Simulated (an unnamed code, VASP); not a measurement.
**CsGeI3 in VASP and in the unnamed code**

```
Cs Ge I
1.0
     4.17910    2.41280    3.53660
    -4.17910    2.41280    3.53660
     0.00000   -4.82561    3.53660
Cs Ge I
1 1 3
Direct
  0.01000 0.01000 0.01000
  0.53943 0.53943 0.53943
  0.50693 0.99874 0.50693
  0.50693 0.50693 0.99874
  0.99874 0.50693 0.50693
```

Alike in both runs: task single point; functional LDA; k mesh 6 × 6 × 6; occupations gaussian, width 0.05 eV; no spin polarisation.

```csv
,VASP,unnamed code
version,VASP 6.6.1,unnamed code
potentials or method,"VASP PAW LDA potentials, release 64 (Cs_sv, Ge_d, I)","scalar-relativistic, plane waves, PAW"
plane-wave cutoff (eV),520,420
valence electrons in the cell,44,74
```

VASP gave:

```
gap on the k mesh at the Fermi level (eV) : 0.77
least direct gap on the mesh (eV)         : 0.77
pressure (GPa)                            : -1.4
rms of the force components (eV/Å)        : 0.033
```

Question: What did the unnamed code give for the same quantities?

Answer: gap on the k mesh at the Fermi level (eV): 0.79; least direct gap on the mesh (eV): 0.79; pressure (GPa): -1.4; rms of the force components (eV/Å): 0.027.

Atom by atom the forces differ by 0.007 eV/Å (rms over components). The two sets of potentials don't hold the same shells in valence.

Caveats: spin-orbit coupling is left out, which moves the levels of the heavy elements. As with any semilocal functional, this LDA gap is likely too small. A k mesh can miss the band edges.
